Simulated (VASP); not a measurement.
# MnRh (Pm-3m) in VASP: further runs

One crystal, MnRh, is run at these levels: PBEsol; tasks: single point.

Everything below comes from runs of VASP 6.6.1. Logs are shortened: lines on timing, memory, paths and dates and some standing lists are left out, and cuts for length are marked.

## 1. The cell of the first run

It takes space group Pm-3m (No. 221, cubic). Conventional cell: a = 2.788 Å, b = 2.788 Å, c = 2.788 Å, α = 90.00°, β = 90.00°, γ = 90.00°. Mn (site symmetry m-3m) has 8 Rh at 2.41 Å as nearest neighbours. Around Rh (site symmetry m-3m) lie 8 Mn at 2.41 Å.

## 2. Single point, PBEsol, collinear spin, typed start (volume 10.832 Å^3 an atom, total moment held at 4.050 muB a cell)

Input file INCAR:

```
PREC = Accurate ; ENCUT = 520
EDIFF = 1E-7 ; ISMEAR = 0
SIGMA = 0.15 ; LREAL = False
LASPH = True ; NELM = 150
ALGO = Normal ; ISIF = 2
LWAVE = False ; LCHARG = True
ISPIN = 2 ; MAGMOM = 3.15 0.9
LORBIT = 11 ; NUPDOWN = 4.05
LMAXMIX = 4 ; GGA = PS
LELF = True ; LVHAR = True
NBANDS = 25
```

Input file KPOINTS:

```
Automatic mesh
0
Gamma
  16 16 16
```

Input file POSCAR:

```
MnRh
1.0
    2.7877011592      0.0000000000      0.0000000000
    0.0000000000      2.7877011592      0.0000000000
    0.0000000000      0.0000000000      2.7877011592
Mn Rh
1 1
Direct
    0.0000000000      0.0000000000      0.0000000000
    0.5000000000      0.5000000000      0.5000000000
```

Potentials or basis: VASP PAW PBE potentials, release 64 (Mn_pv, Rh_pv).

Started as:

```
$ cat potpaw_PBE.64/Mn_pv/POTCAR potpaw_PBE.64/Rh_pv/POTCAR > POTCAR
$ mpirun -np 1 vasp_std > vasp.out
```

OUTCAR:

```text
PREC = Accurate
   ENCUT = 520
   EDIFF = 1E-7
   ISMEAR = 0
   LREAL = False
   LASPH = True
   NELM = 150
   ISIF = 2
   ISPIN = 2
   LORBIT = 11
   NUPDOWN = 4.05
   GGA = PS

 ion  position               nearest neighbor table
   1  0.000  0.000  0.000-   2 2.41   2 2.41   2 2.41   2 2.41   2 2.41   2 2.41   2 2.41   2 2.41

   2  0.500  0.500  0.500-   1 2.41   1 2.41   1 2.41   1 2.41   1 2.41   1 2.41   1 2.41   1 2.41

  LATTYP: Found a simple cubic cell.
 ALAT       =     2.7877011592

  Lattice vectors:

 A1 = (   2.7877011592,   0.0000000000,   0.0000000000)
 A2 = (   0.0000000000,   2.7877011592,   0.0000000000)
 A3 = (   0.0000000000,   0.0000000000,   2.7877011592)

Analysis of symmetry for initial positions (statically):
=====================================================================
 Subroutine PRICEL returns:
 Original cell was already a primitive cell.

 Routine SETGRP: Setting up the symmetry group for a
 simple cubic supercell.

 Subroutine GETGRP returns: Found 48 space group operations
 (whereof 48 operations were pure point group operations)
 out of a pool of 48 trial point group operations.

The static configuration has the point symmetry O_h .

Analysis of symmetry for dynamics (positions and initial velocities):
=====================================================================
 Subroutine PRICEL returns:
 Original cell was already a primitive cell.

 Routine SETGRP: Setting up the symmetry group for a
 simple cubic supercell.

 Subroutine GETGRP returns: Found 48 space group operations
 (whereof 48 operations were pure point group operations)
 out of a pool of 48 trial point group operations.

The dynamic configuration has the point symmetry O_h .

Analysis of structural, dynamic, and magnetic symmetry:
=====================================================================
 Subroutine PRICEL returns:
 Original cell was already a primitive cell.

 Routine SETGRP: Setting up the symmetry group for a
 simple cubic supercell.

 Subroutine GETGRP returns: Found 48 space group operations
 (whereof 48 operations were pure point group operations)
 out of a pool of 48 trial point group operations.

The overall configuration has the point symmetry O_h .

 Subroutine INISYM returns: Found 48 space group operations
 (whereof 48 operations are pure point group operations),
 and found     1 'primitive' translations

----------------------------------------------------------------------------------------

                                     Primitive cell

  volume of cell :      21.6640

  direct lattice vectors                    reciprocal lattice vectors
     2.787701159  0.000000000  0.000000000     0.358718508  0.000000000  0.000000000
     0.000000000  2.787701159  0.000000000     0.000000000  0.358718508  0.000000000
     0.000000000  0.000000000  2.787701159     0.000000000  0.000000000  0.358718508

  length of vectors
     2.787701159  2.787701159  2.787701159     0.358718508  0.358718508  0.358718508

  position of ions in fractional coordinates (direct lattice)
     0.000000000  0.000000000  0.000000000
     0.500000000  0.500000000  0.500000000

  ion indices of the primitive-cell ions
   primitive index   ion index
                 1           1
                 2           2

----------------------------------------------------------------------------------------

 KPOINTS: Automatic mesh

Automatic generation of k-mesh.
 Grid dimensions read from file:
 generate k-points for:   16   16   16

 Generating k-lattice:

  Cartesian coordinates                     Fractional coordinates (reciprocal lattice)
     0.022419907  0.000000000  0.000000000     0.062500000  0.000000000  0.000000000
     0.000000000  0.022419907  0.000000000     0.000000000  0.062500000  0.000000000
     0.000000000  0.000000000  0.022419907     0.000000000  0.000000000  0.062500000

  Length of vectors
     0.022419907  0.022419907  0.022419907

  Shift w.r.t. Gamma in fractional coordinates (k-lattice)
     0.000000000  0.000000000  0.000000000

 Subroutine IBZKPT returns following result:
 ===========================================

 Found    165 irreducible k-points:

 Following reciprocal coordinates:
            Coordinates               Weight
  0.000000  0.000000  0.000000      1.000000
  0.062500  0.000000  0.000000      6.000000
  0.125000  0.000000  0.000000      6.000000
  0.187500  0.000000  0.000000      6.000000
  0.250000  0.000000  0.000000      6.000000
  0.312500  0.000000  0.000000      6.000000
[... 16 lines left out ...]
  0.437500  0.125000  0.000000     24.000000
  0.500000  0.125000  0.000000     12.000000
 [... further k-points ...]
   k-points           NKPTS =    165   k-points in BZ     NKDIM =    165   number of bands    NBANDS=     25
   number of dos      NEDOS =    301   number of ions     NIONS =      2
   total plane-waves  NPLWV =  13824
   dimension x,y,z NGX =    24 NGY =   24 NGZ =   24
   dimension x,y,z NGXF=    48 NGYF=   48 NGZF=   48
   ions per type =               1   1
   NGX,Y,Z   is equivalent  to a cutoff of  14.31, 14.31, 14.31 a.u.
   NGXF,Y,Z  is equivalent  to a cutoff of  28.63, 28.63, 28.63 a.u.
 SYSTEM =  unknown system
   PREC   = accura    normal or accurate (medium, high low for compatibility)
   ISTART =      0    job   : 0-new  1-cont  2-samecut
   ICHARG =      2    charge: 1-file 2-atom 10-const
   ISPIN  =      2    spin polarized calculation?
   LNONCOLLINEAR =      F non collinear calculations
   LSORBIT =      F    spin-orbit coupling
   LASPH  =      T    aspherical Exc in radial PAW
   ENCUT  =  520.0 eV  38.22 Ry    6.18 a.u.   5.18  5.18  5.18*2*pi/ulx,y,z
   NELM   =    150;   NELMIN=  2; NELMDL= -5     # of ELM steps
   EDIFF  = 0.1E-06   stopping-criterion for ELM
   LREAL  =      F    real-space projection
   EDIFFG = 0.1E-05   stopping-criterion for IOM
   NSW    =      0    number of steps for IOM
   IBRION =     -1    ionic relax: 0-MD 1-quasi-New 2-CG
   NFREE  =      0    steps in history (QN), initial steepest desc. (CG)
   ISIF   =      2    stress and relaxation
   ISYM   =      2    0-nonsym 1-usesym 2-fastsym
   POTIM  = 0.5000    time-step for ionic-motion
   TEBEG  =    0.0;   TEEND  =   0.0 temperature during run
   PSTRESS=    0.0 pullay stress
   NELECT =      28.0000    total number of electrons
   NUPDOWN=       4.0500    fix difference up-down
   EMIN   =  10.00;   EMAX   =-10.00  energy-range for DOS
   EFERMI =   0.00;   METHOD = LEGACY
   ISMEAR =     0;   SIGMA  =   0.15  broadening in eV -4-tet -1-fermi 0-gaus
   EFERMI_NEDOS =   21; number of points for ismear=-14 and -15
   IALGO  =     38    algorithm
   IMIX   =      4    mixing-type and parameters
     AMIX     =   0.40;   BMIX     =  1.00
     AMIX_MAG =   1.60;   BMIX_MAG =  1.00
  volume/ion in A,a.u.               =      10.83        73.10
  Fermi-wavevector in a.u.,A,eV,Ry     =   1.783260  3.369872 43.266739  3.180016
  Thomas-Fermi vector in A             =   2.847483
   LORBIT       =     11    0 simple, 1 ext, 2 COOP (PROOUT), +10 PAW based schemes
   GGA     = PS    functional components
   LHFCALC =     F    Hartree Fock is set to
   AEXX    =    0.0000 exact exchange contribution
   IVDW    =     0    specifies the selected vdW correction
   LEPSILON=     F    determine dielectric tensor
   LRPA    =     F    only Hartree local field effects (RPA)
 spin polarized calculation
 Gauss-broadening in eV      SIGMA  =   0.15
  energy-cutoff  :      520.00
  volume of cell :       21.66
 maximum number of plane-waves:       624
 NGX is ok and might be reduce to    24
   NGX = 11   NGY = 11   NGZ = 11

 number of electron      28.0000007 magnetization       4.0500002

 Free energy of the ion-electron system (eV)
  ---------------------------------------------------
  ext. energy  EPLUGINS =         0.00000000
  ---------------------------------------------------
  free energy    TOTEN  =       -17.03189307 eV

  energy without entropy =      -17.01760506  energy(sigma->0) =      -17.02474906

 E-fermi :  13.3045     XC(G=0): -14.9277

 val. band max:       14.0709255760   @ k =   0.3750   0.2500   0.1250
 cond. band min:      13.3070955559   @ k =   0.5000   0.1250   0.0625
 fundamental gap:     -0.7638300200
 Fermi energy:        14.0760375718

 spin component 1

 k-point     1 :       0.0000    0.0000    0.0000
  band No.  band energies     occupation
      1     -35.7599      1.00000
      2     -35.7599      1.00000
      3     -35.7599      1.00000
      4     -33.3419      1.00000
      5     -33.3419      1.00000
      6     -33.3419      1.00000
[... 17 lines left out ...]
     24      34.2371      0.00000
     25      34.2371      0.00000

 k-point     2 :       0.0625    0.0000    0.0000
  band No.  band energies     occupation
      1     -35.7629      1.00000
      2     -35.7574      1.00000
      3     -35.7574      1.00000
      4     -33.3558      1.00000
      5     -33.3435      1.00000
      6     -33.3435      1.00000
[... 17 lines left out ...]
     24      34.3613      0.00000
     25      34.5337      0.00000

 k-point     3 :       0.1250    0.0000    0.0000
  band No.  band energies     occupation
      1     -35.7715      1.00000
      2     -35.7502      1.00000
      3     -35.7502      1.00000
      4     -33.3953      1.00000
      5     -33.3482      1.00000
      6     -33.3482      1.00000
[... 552 lines left out ...]
 k-point    23 :       0.4375    0.1250    0.0000
  band No.  band energies     occupation
      1     -35.8472      1.00000
      2     -35.7319      1.00000
      3     -35.6925      1.00000
      4     -33.6658      1.00000
      5     -33.4076      1.00000
      6     -33.3812      1.00000
[... 17 lines left out ...]
     24      34.4008      0.00000
     25      34.8644      0.00000

 k-point    24 :       0.5000    0.1250    0.0000
  band No.  band energies     occupation
      1     -35.8497      1.00000
      2     -35.7317      1.00000
      3     -35.6902      1.00000
      4     -33.6772      1.00000
      5     -33.4089      1.00000
      6     -33.3825      1.00000
[... 17 lines left out ...]
     24      33.9599      0.00000
     25      34.5472      0.00000

 [... further k-points ...]

 spin component 2

 k-point     1 :       0.0000    0.0000    0.0000
  band No.  band energies     occupation
      1     -33.0063      1.00000
      2     -33.0063      1.00000
      3     -33.0063      1.00000
      4     -32.0900      1.00000
      5     -32.0900      1.00000
      6     -32.0900      1.00000
[... 17 lines left out ...]
     24      34.5693      0.00000
     25      34.5693      0.00000

 k-point     2 :       0.0625    0.0000    0.0000
  band No.  band energies     occupation
      1     -33.0094      1.00000
      2     -32.9988      1.00000
      3     -32.9988      1.00000
      4     -32.1048      1.00000
      5     -32.0966      1.00000
      6     -32.0966      1.00000
[... 17 lines left out ...]
     24      34.6997      0.00000
     25      34.6997      0.00000

 k-point     3 :       0.1250    0.0000    0.0000
  band No.  band energies     occupation
      1     -33.0182      1.00000
      2     -32.9769      1.00000
      3     -32.9769      1.00000
      4     -32.1471      1.00000
      5     -32.1159      1.00000
      6     -32.1159      1.00000
[... 552 lines left out ...]
 k-point    23 :       0.4375    0.1250    0.0000
  band No.  band energies     occupation
      1     -33.1252      1.00000
      2     -32.8949      1.00000
      3     -32.7498      1.00000
      4     -32.3896      1.00000
      5     -32.3170      1.00000
      6     -32.2587      1.00000
[... 17 lines left out ...]
     24      35.0099      0.00000
     25      35.7939      0.00000

 k-point    24 :       0.5000    0.1250    0.0000
  band No.  band energies     occupation
      1     -33.1235      1.00000
      2     -32.9052      1.00000
      3     -32.7362      1.00000
      4     -32.3688      1.00000
      5     -32.3296      1.00000
      6     -32.2869      1.00000
[... 17 lines left out ...]
     24      34.9661      0.00000
     25      35.1122      0.00000

 [... further k-points ...]
[... 5 lines left out ...]
  --------------------------------------------------------------------------------------
  -------------------------------------------------------------------------------------
  Total       10.2062175     10.2062175     10.2062175      0.0000000      0.0000000     -0.0000000
  in kB      754.8084543    754.8084543    754.8084543      0.0000000      0.0000000     -0.0000000
  external PRESSURE =     754.8084543 kB  Pullay stress =       0.0000000 kB

 VOLUME and BASIS-vectors are now :
 -----------------------------------------------------------------------------
  energy-cutoff  :      520.00
  volume of cell :       21.66
      direct lattice vectors                 reciprocal lattice vectors
     2.787701159  0.000000000  0.000000000     0.358718508  0.000000000  0.000000000
     0.000000000  2.787701159  0.000000000     0.000000000  0.358718508  0.000000000
     0.000000000  0.000000000  2.787701159     0.000000000  0.000000000  0.358718508

 POSITION                                       TOTAL-FORCE (eV/Angst)
 -----------------------------------------------------------------------------------
      0.00000      0.00000      0.00000         0.000000      0.000000      0.000000
      1.39385      1.39385      1.39385         0.000000      0.000000      0.000000
 -----------------------------------------------------------------------------------
    total drift:                                0.000000      0.000000     -0.000000

  FREE ENERGIE OF THE ION-ELECTRON SYSTEM (eV)
  ---------------------------------------------------
  free  energy   TOTEN  =       -17.0318930702 eV

  energy  without entropy=      -17.0176050564  energy(sigma->0) =      -17.02474906

 total charge

# of ion       s       p       d       tot
------------------------------------------
    1        0.442   6.447   5.182  12.072
    2        0.502   6.433   7.339  14.274
--------------------------------------------------
tot          0.944  12.881  12.522  26.346

 magnetization (x)

# of ion       s       p       d       tot
------------------------------------------
    1        0.016   0.031   3.127   3.173
    2       -0.007   0.010   0.759   0.763
--------------------------------------------------
tot          0.009   0.041   3.886   3.936
```

Wall time 6 min (1 thread of AMD EPYC 7R13, shared host); peak memory 0.23 GiB.

What came out:

```yaml
Free_energy: -17.0319 eV
Pressure: 75.5 GPa
Net_moment: 4.05 μB per cell
Site_moments: Mn +3.17; Rh +0.76 μB
Valence_electrons_inside_the_program's_atomic_spheres: Mn 12.07; Rh 14.27
```

Caveat: the pressure on the cell as given is tens of GPa; the PAW data sets were made with another functional, which shifts forces and pressure a little; the total moment is fixed, so each spin has its own Fermi level.

## 3. Single point, PBEsol, collinear spin, typed start (volume 10.832 Å^3 an atom, total moment held at 2.250 muB a cell)

Input file INCAR:

```
SYSTEM = MnRh
  PREC = Accurate
  ENCUT = 520
  EDIFF = 1E-6
  ISMEAR = 0
  SIGMA = 0.15
  LREAL = .FALSE.
  LASPH = .TRUE.
  NELM = 150
  ALGO = Fast
  ISIF = 2
  LWAVE = .FALSE.
  LCHARG = .FALSE.
  ISPIN = 2
  MAGMOM = 1.75 0.5
  LORBIT = 11
  NUPDOWN = 2.25
  LMAXMIX = 4
  GGA = PS
  NBANDS = 25
```

Input file KPOINTS:

```
Automatic mesh
0
G
  16 16 16
  0 0 0
```

POSCAR is that of step 2.

Potentials or basis: VASP PAW PBE potentials, release 64 (Mn_pv, Rh_pv).

Started as:

```
$ cat potpaw_PBE.64/Mn_pv/POTCAR potpaw_PBE.64/Rh_pv/POTCAR > POTCAR
$ mpirun -np 1 vasp_std > vasp.out
```

Wall time 6.2 min (1 thread of AMD EPYC 7R13, shared host); peak memory 0.23 GiB.

Results (log left out):

```
Free energy                                           : -16.9129 eV
Pressure                                              : 56.3 GPa
Net moment                                            : 2.25 μB per cell
Site moments                                          : Mn +1.88; Rh +0.33 μB
Valence electrons inside the program's atomic spheres : Mn 12.11; Rh 14.21
```

Caveat: the pressure on the cell as given is tens of GPa; the PAW data sets were made with another functional, which shifts forces and pressure a little; the total moment is fixed, so each spin has its own Fermi level.

(Continued in part 2 of 2.)
